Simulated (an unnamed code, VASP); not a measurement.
# Mg3Sb2: VASP beside the unnamed code

One calculation is typed for both programs; each brings its own data sets. How far apart do they land? The structure shown comes from an earlier run, which isn't shown and may have moved the atoms alone.

Calculated with the unnamed code; plane waves, with VASP 6.6.1 beside it; PBEsol.

## Step 1: The starting structure

It takes space group P-3m1 (No. 164, trigonal). The conventional cell has a = 4.551 Å, b = 4.551 Å, c = 7.179 Å, α = 90.00°, β = 90.00°, γ = 120.00°. Nearest to Mg lie 4 Sb at 2.82 to 2.93 Å. Mg has 6 Sb at 3.08 Å nearest. Nearest to Sb lie 7 Mg at 2.82 to 3.08 Å. Farther neighbours are not listed.

## Step 2: unnamed code: elastic constants, PBEsol

The unnamed code runs on its default PAW (the set named soft_2) files.

Elastic constants are differences of stresses under small strains, so they test the stress and the mesh.

input.yaml

```yaml
crystal:
  lattice:
    - [4.5508965249, 0.0, 0.0]
    - [-2.2754482625, 3.9411920006, 0.0]
    - [0.0, 0.0, 7.1793670335]
  atoms:
    - { symbol: Mg, position: [0.3333333333, 0.6666666667, 0.6325692425] }
    - { symbol: Mg, position: [0.6666666667, 0.3333333333, 0.3674307575] }
    - { symbol: Mg, position: [0.0, 0.0, 0.0] }
    - { symbol: Sb, position: [0.3333333333, 0.6666666667, 0.2241442541] }
    - { symbol: Sb, position: [0.6666666667, 0.3333333333, 0.7758557459] }
kpoints:
  mp_grid: { grid: [9, 9, 4] }
hamiltonian:
  xc: pbesol
scf:
  occupations: { method: gaussian, width: 0.01 }
output:
  forces: true
  stress: true
  eigenvalues: true
elastic:
  mode: relaxed_ion
  stencil: two_point
```

On the command line:

```sh
dft run input.yaml --threads 8 --pin off --max-ram 16384MiB --backend cpu --events-out ev --progress --plain --runs-dir out
```

Numbers of over 12 decimals in the logs are rounded to 6 here.

The program printed:

```text
Engine: dft, aarch64-unknown-linux-gnu
Pseudopotentials: kind: paw
Pseudopotential: Mg, paw, valence charge 10, recommended cutoff 420 eV (normal), Mg.paw
Pseudopotential: Sb, paw, valence charge 15, recommended cutoff 420 eV (normal), Sb.paw
Functional definition: PBEsol
  exchange = pbesol_x
  correlation = pbesol_c
Crystal: 5 atoms, lattice volume = 128.769 Å³
Basis set: ecut = 420 eV, 2513 PW (Γ), exchange–correlation on 64×64×100 points (8 copies of the dense FFT grid, shifted against one another)
Bands: 36, of which v1, the nominal top of the filled ones, is band 30 counted from 1 (29 counted from 0)
Symmetry: 12 space group operations
Space group: P-3m1 (ITA 164), of the structure as read, at distance tolerance 5.0e-5 Å
k-points: 43 of 324
Non-local potential: Mg, projectors of the file, l = 0: 3, l = 1: 2, l = 2: 1
Non-local potential: Sb, projectors of the file, l = 0: 2, l = 1: 2, l = 2: 2, l = 3: 2
PAW form: soft (Blöchl's): semilocal exchange-correlation on the pseudo side does not see the compensation charge
PAW frozen core: Mg, regenerated for the run's functional, and the local potential with it (the file was generated under x = pbe(κ = 0.804, μ = 0.219515), c = pbe(β = 0.066725))
PAW frozen core: Sb, regenerated for the run's functional, and the local potential with it (the file was generated under x = pbe(κ = 0.804, μ = 0.219515), c = pbe(β = 0.066725))
PAW one-centre angular grid: Mg, 110 points (default); XC on 64 Gauss nodes
PAW one-centre angular grid: Sb, 590 points (default); XC on 64 Gauss nodes
Initial density: superposition of atomic densities (neutral atoms: chi_scale 0, normalization atom), corrected by the library's trained network
Initial wavefunctions: pseudopotential atomic-orbital guess
Functional: x = pbesol(κ = 0.804, μ = 0.123457), c = pbesol(β = 0.046)
SCF iter   1: F=—  HF=-18554.240538 eV  |F-HF|=—  |Δ(HF+E_count)|=         —  Δρ=3.32e-3  dr2=1.40e-2  ethr=1.77e-3  ⟨swp⟩=8.6  Hψ=7586  notcnv=0
preconditioner: auto → Resta (q_TF=auto, 2.402 Å⁻¹)  ε∞=4.3  [insulator: Δε(μ)=0.185 eV  Ē_g=7.214 eV  σ=0.010 eV  W_gap=1.00  n_scr=34 (ndim 8)  ℏωp=13.1 eV  f_vac=0.024  D(μ)=0.00/eV (n_scr^D=0)  ε∞_Penn≈4.3]
SCF iter   2: F=—  HF=-18554.236727 eV  |F-HF|=—  |Δ(HF+E_count)|=   3.81e-3  Δρ=1.74e-3  dr2=4.80e-3  ethr=2.34e-5  ⟨swp⟩=2.9  Hψ=3054  notcnv=0  defer=69
SCF iter   3: F=—  HF=-18554.236154 eV  |F-HF|=—  |Δ(HF+E_count)|=   5.73e-4  Δρ=3.52e-4  dr2=2.82e-4  ethr=7.99e-6  ⟨swp⟩=2.6  Hψ=2393  notcnv=0  defer=69
SCF iter   4: F=—  HF=-18554.236184 eV  |F-HF|=—  |Δ(HF+E_count)|=   2.97e-5  Δρ=1.15e-4  dr2=4.01e-5  ethr=4.70e-7  ⟨swp⟩=2.9  Hψ=2241  notcnv=0  defer=69
SCF iter   5: F=—  HF=-18554.236170 eV  |F-HF|=—  |Δ(HF+E_count)|=   1.46e-5  Δρ=4.04e-5  dr2=3.81e-6  ethr=6.68e-8  ⟨swp⟩=2.0  Hψ=2253  notcnv=0  defer=69
SCF iter   6: F=—  HF=-18554.236170 eV  |F-HF|=—  |Δ(HF+E_count)|=   5.46e-7  Δρ=1.16e-5  dr2=2.37e-7  ethr=6.34e-9  ⟨swp⟩=2.0  Hψ=2236  notcnv=0  defer=69
SCF iter   7: F=—  HF=-18554.236170 eV  |F-HF|=—  |Δ(HF+E_count)|=   9.39e-8  Δρ=3.49e-6  dr2=2.47e-8  ethr=3.96e-10  ⟨swp⟩=2.0  Hψ=2253  notcnv=0  defer=69
SCF iter   8: F=—  HF=-18554.236170 eV  |F-HF|=—  |Δ(HF+E_count)|=   9.28e-9  Δρ=9.49e-7  dr2=1.13e-9  ethr=4.11e-11  ⟨swp⟩=2.0  Hψ=2253  notcnv=0  defer=69
SCF iter   9: F=—  HF=-18554.236170 eV  |F-HF|=—  |Δ(HF+E_count)|=  2.18e-11  Δρ=3.22e-7  dr2=1.48e-10  ethr=1.88e-12  ⟨swp⟩=2.0  Hψ=2726  notcnv=0  defer=69
SCF iter  10: F=—  HF=-18554.236170 eV  |F-HF|=—  |Δ(HF+E_count)|=  7.28e-12  Δρ=6.57e-8  dr2=7.56e-12  ethr=2.47e-13 (applied; sched 1.00e-12)  ⟨swp⟩=2.0  Hψ=2726  notcnv=0  defer=69
[...]
SCF 1 converged in 12 iterations: F = -18554.236170 eV  dr2 = 3.79e-14
  greatest PAW one-centre occupation: 1.000 electrons in one spin orbital (limit 2), on the Mg atom at site 1 (counted from 0), in its partial waves of l = 0
relax step   1: F+E_penalty+E_count = -18554.23617019 eV  Δ(F+E_penalty+E_count) = +0.000e0 eV  max|allowed force component| = 7.539e-4 eV/Å  Δτ_max = 0.0000 Å  (12 SCF iters, accepted)
Initial density: handed on by an earlier stage of this run
Initial wavefunctions: pseudopotential atomic-orbital guess (no wavefunctions were taken with the density)
[...]
SCF 28 converged in 7 iterations: F = -18554.236141 eV  dr2 = 1.08e-14
relax step   3: F+E_penalty+E_count = -18554.23614093 eV  Δ(F+E_penalty+E_count) = -1.422e-9 eV  max|allowed force component| = 2.309e-6 eV/Å  Δτ_max = 0.0000 Å  (7 SCF iters, accepted)
[...]
SCF iter   1: F=—  HF=-18554.236158 eV  |F-HF|=—  |Δ(HF+E_count)|=         —  Δρ=5.91e-7  dr2=7.24e-10  ethr=1.12e-12  ⟨swp⟩=2.4  Hψ=15814  notcnv=0
SCF iter   2: F=—  HF=-18554.236141 eV  |F-HF|=—  |Δ(HF+E_count)|=   1.68e-5  Δρ=2.92e-7  dr2=2.77e-10  ethr=1.12e-12  ⟨swp⟩=3.0  Hψ=6815  notcnv=0
SCF iter   3: F=—  HF=-18554.236141 eV  |F-HF|=—  |Δ(HF+E_count)|=  1.82e-11  Δρ=1.91e-7  dr2=9.70e-11  ethr=4.61e-13 (applied; sched 1.00e-12)  ⟨swp⟩=1.2  Hψ=3447  notcnv=0
SCF iter   4: F=—  HF=-18554.236141 eV  |F-HF|=—  |Δ(HF+E_count)|=  1.09e-11  Δρ=1.12e-7  dr2=2.56e-11  ethr=1.62e-13 (applied; sched 1.00e-12)  ⟨swp⟩=1.9  Hψ=3619  notcnv=0
SCF iter   5: F=—  HF=-18554.236141 eV  |F-HF|=—  |Δ(HF+E_count)|=  3.64e-12  Δρ=8.12e-8  dr2=1.34e-11  ethr=4.27e-14 (applied; sched 1.00e-12)  ⟨swp⟩=1.0  Hψ=3420  notcnv=0
SCF iter   6: F=—  HF=-18554.236141 eV  |F-HF|=—  |Δ(HF+E_count)|=  3.64e-12  Δρ=6.32e-8  dr2=8.22e-12  ethr=2.24e-14 (applied; sched 1.00e-12)  ⟨swp⟩=1.0  Hψ=3420  notcnv=0
SCF iter   7: F=—  HF=-18554.236141 eV  |F-HF|=—  |Δ(HF+E_count)|=    0.00e0  Δρ=5.17e-8  dr2=5.51e-12  ethr=1.37e-14 (applied; sched 1.00e-12)  ⟨swp⟩=1.0  Hψ=3420  notcnv=0
SCF iter   8: F=—  HF=-18554.236141 eV  |F-HF|=—  |Δ(HF+E_count)|=  3.64e-12  Δρ=2.36e-8  dr2=1.22e-12  ethr=9.19e-15 (applied; sched 1.00e-12)  ⟨swp⟩=1.9  Hψ=3601  notcnv=0
SCF iter   9: F=—  HF=-18554.236141 eV  |F-HF|=—  |Δ(HF+E_count)|=    0.00e0  Δρ=1.41e-8  dr2=4.39e-13  ethr=2.04e-15 (applied; sched 1.00e-12)  ⟨swp⟩=2.0  Hψ=3763  notcnv=0
SCF iter  10: F=-18554.236141 eV  HF=-18554.236141 eV  |F-HF|=7.28e-12  |Δ(HF+E_count)|=    0.00e0  Δρ=8.68e-10  dr2=1.10e-15  ethr=1.00e-12  ⟨swp⟩=3.0  Hψ=13048  notcnv=0
SCF 29 converged in 10 iterations: F = -18554.236141 eV  dr2 = 1.10e-15
SCF converged after 10 iterations
Free energy (F): -18554.236170 eV
Harris-Foulkes:  -18554.236170 eV  (|F-HF|=7.28e-12)
Internal energy: -18554.236170 eV  (E = F + TS)
E sigma→0 (E₀):  -18554.236170 eV
Fermi energy:    7.566132 eV
--- Per-component energies (eV) ---
  E_band       = -1418.017050
  E_kinetic    = 644.588500
  E_local      = -8259.094560  (includes V_loc(G=0)·N_el)
  E_nonlocal   = 1018.818805
  E_hartree    = 3279.741572
  E_xc         = -361.440349
  E_vxc        = -305.596471  (∫ρ·V_xc dr)
  E_paw        = -9846.985415  (= ΣΔE_a)
  E_vpaw       = -1076.216454  (= ΣTr[D̂ρ^β])
  E_aug_tail   = -0.000010  (compensation charges beyond the density's cutoff)
  E_ewald      = -5030.705015
  E_core_change = 0.840301  (= ΣΔE_core)
  E_smearing   = -0.000000  (= −TS)
  E_closure    = 0.000000  (closes the sum)
  Σ components = -18554.236170   (vs F -18554.236170, Δ=0.00e0)
--- Forces (eV/Å), atoms counted from 1 ---
  atom   1  Mg    -0.00000000     0.00000000     0.00000025
  atom   2  Mg     0.00000000    -0.00000000    -0.00000025
  atom   3  Mg    -0.00000000     0.00000000     0.00000000
  atom   4  Sb     0.00000000    -0.00000000     0.00000015
  atom   5  Sb    -0.00000000     0.00000000    -0.00000015
  max |Σ_I F_I| component: 9.25e-18 eV/Å
--- Stress (GPa, compression-positive) ---
        0.001226      -0.000000      -0.000000
       -0.000000       0.001226       0.000000
       -0.000000       0.000000      -0.000107
  P = ⅓ Tr σ = 0.0008 GPa (0.008 kbar)
--- Band table (eV; the first three rows and the last of 43) ---
  k-point 0: bands = [... 26 lower, 6.3072, 7.0283, 7.0283, 7.4621, 8.5576, 8.6303, 10.4811, 10.4811, ... 2 higher]
  k-point 1: bands = [... 26 lower, 6.4059, 6.4059, 6.9195, 6.9195, 8.7937, 9.3627, 10.2484, 10.2484, ... 2 higher]
  k-point 2: bands = [... 26 lower, 6.6494, 6.6494, 6.6638, 6.6638, 9.1602, 9.3105, 10.1302, 10.1302, ... 2 higher]
  k-point 42: bands = [... 26 lower, 3.3547, 4.0496, 6.4515, 6.4515, 9.2038, 9.2038, 9.9378, 10.0722, ... 2 higher]
--- Elastic constants: 3 strain directions × 2 members + reference (group order 12) ---
  dense FFT box of the reference and of every strained cell: 32×32×50
  strains applied: 11, 33, 23; error gains: componentwise 1.00 (the most a stress slope's error grows in a printed constant), spectral 1.41 (1 for all six strains in a standard setting)
  reference relaxed by the batch: 4 steps; max|allowed force component| 7.54e-4 eV/Å at the deck's positions, 2.79e-7 at the last accepted step, 2.51e-7 by the solve of record
  largest displacement 1.8e-4 Å; the constants are those of the deck's cell at these positions:
  atoms:
    - { symbol: Mg, position: [0.333333, 0.666667, 0.632595] }
    - { symbol: Mg, position: [0.666667, 0.333333, 0.367405] }
    - { symbol: Mg, position: [0, 0, 0.0] }
    - { symbol: Sb, position: [0.333333, 0.666667, 0.224147] }
    - { symbol: Sb, position: [0.666667, 0.333333, 0.775853] }
  C = ∂σ_k/∂η_j (tension-positive GPa; Voigt order 11 22 33 23 13 12):
        76.418     39.138     23.453      4.890     -0.000      0.000
        39.138     76.418     23.453     -4.890      0.000      0.000
        23.449     23.449     81.247     -0.000      0.000      0.000
         4.889     -4.889     -0.000     17.599     -0.000      0.000
        -0.000      0.000     -0.000      0.000     17.599      4.889
        -0.000     -0.000     -0.000      0.000      4.890     18.640
  reference stress σ⁰ (GPa):     -0.001     -0.001      0.000     -0.000      0.000      0.000
  C* (energy form; C + prestress term) asymmetry max|C*_kj − C*_jk| = 2.124e-3 GPa — a small one proves nothing (zero by symmetry where the batch's group is 432, −43m or m−3m); a large one is finite-difference/SCF noise where every solve meets its electron count
  moduli (Voigt/Reuss/Hill, GPa): K = 45.13/44.99/45.06   G = 20.64/18.45/19.54   E = 51.23   ν = 0.311
  mechanically stable: yes (min eigenvalue of sym C = 13.20 GPa)
  strain η (Voigt 11):  stress-route row diagonal C_11 = 76.42 GPa, energy-path curvature d²(F+E_count+ΔE)/dδ²/Ω₀ = 76.42 GPa
         δ    σ_11 (GPa)             F (eV)   n_scf  n_hpsi   n_pw
    -2.000e-3      -0.1550      -18554.2360447      10   62081   2544   relax 3 steps, max|allowed force component| 4.65e-5 eV/Å
     2.000e-3       0.1507      -18554.2360497      10   62319   2550   relax 3 steps, max|allowed force component| 5.27e-6 eV/Å
  strain η (Voigt 33):  stress-route row diagonal C_33 = 81.25 GPa, energy-path curvature d²(F+E_count+ΔE)/dδ²/Ω₀ = 81.25 GPa
         δ    σ_33 (GPa)             F (eV)   n_scf  n_hpsi   n_pw
    -2.000e-3      -0.1631      -18554.2360401      10   28107   2544   relax 3 steps, max|allowed force component| 3.58e-7 eV/Å
     2.000e-3       0.1619      -18554.2360393      10   28218   2563   relax 3 steps, max|allowed force component| 1.11e-6 eV/Å
  strain η (Voigt 23):  stress-route row diagonal C_44 = 17.60 GPa, energy-path curvature d²(F+E_count+ΔE)/dδ²/Ω₀ = 17.61 GPa
         δ    σ_23 (GPa)             F (eV)   n_scf  n_hpsi   n_pw
    -2.000e-3      -0.0351      -18554.2361408      10   62210   2544   relax 3 steps, max|allowed force component| 1.51e-5 eV/Å
     2.000e-3       0.0353      -18554.2361409      10   62079   2544   relax 3 steps, max|allowed force component| 2.31e-6 eV/Å
```

Wall time 66 s (8 threads of Arm Neoverse V1, shared host); peak memory 0.7 GiB.

Reading the cycles: dr2 is the Hartree energy of the density residual (eV), the measure of convergence; HF is the Harris–Foulkes estimate of the energy, which meets the free energy F at convergence.

(Part 1 of 2 ends here.)

[Lines on the potential files, build, host, timing and source positions are cut from VASP's logs without a mark.]

[Logs are printed without paths, hosts, clocks, repeated set-up lines and the standing remarks that a program may print on its own settings, such as how far it seeks lower states.]

[Hosts, paths, dates, database ids (printed as entryN), source tags and the programs' standing remarks are cut or masked in the printed files.]

[VASP runs that did not converge can be left out without a line of their own.]
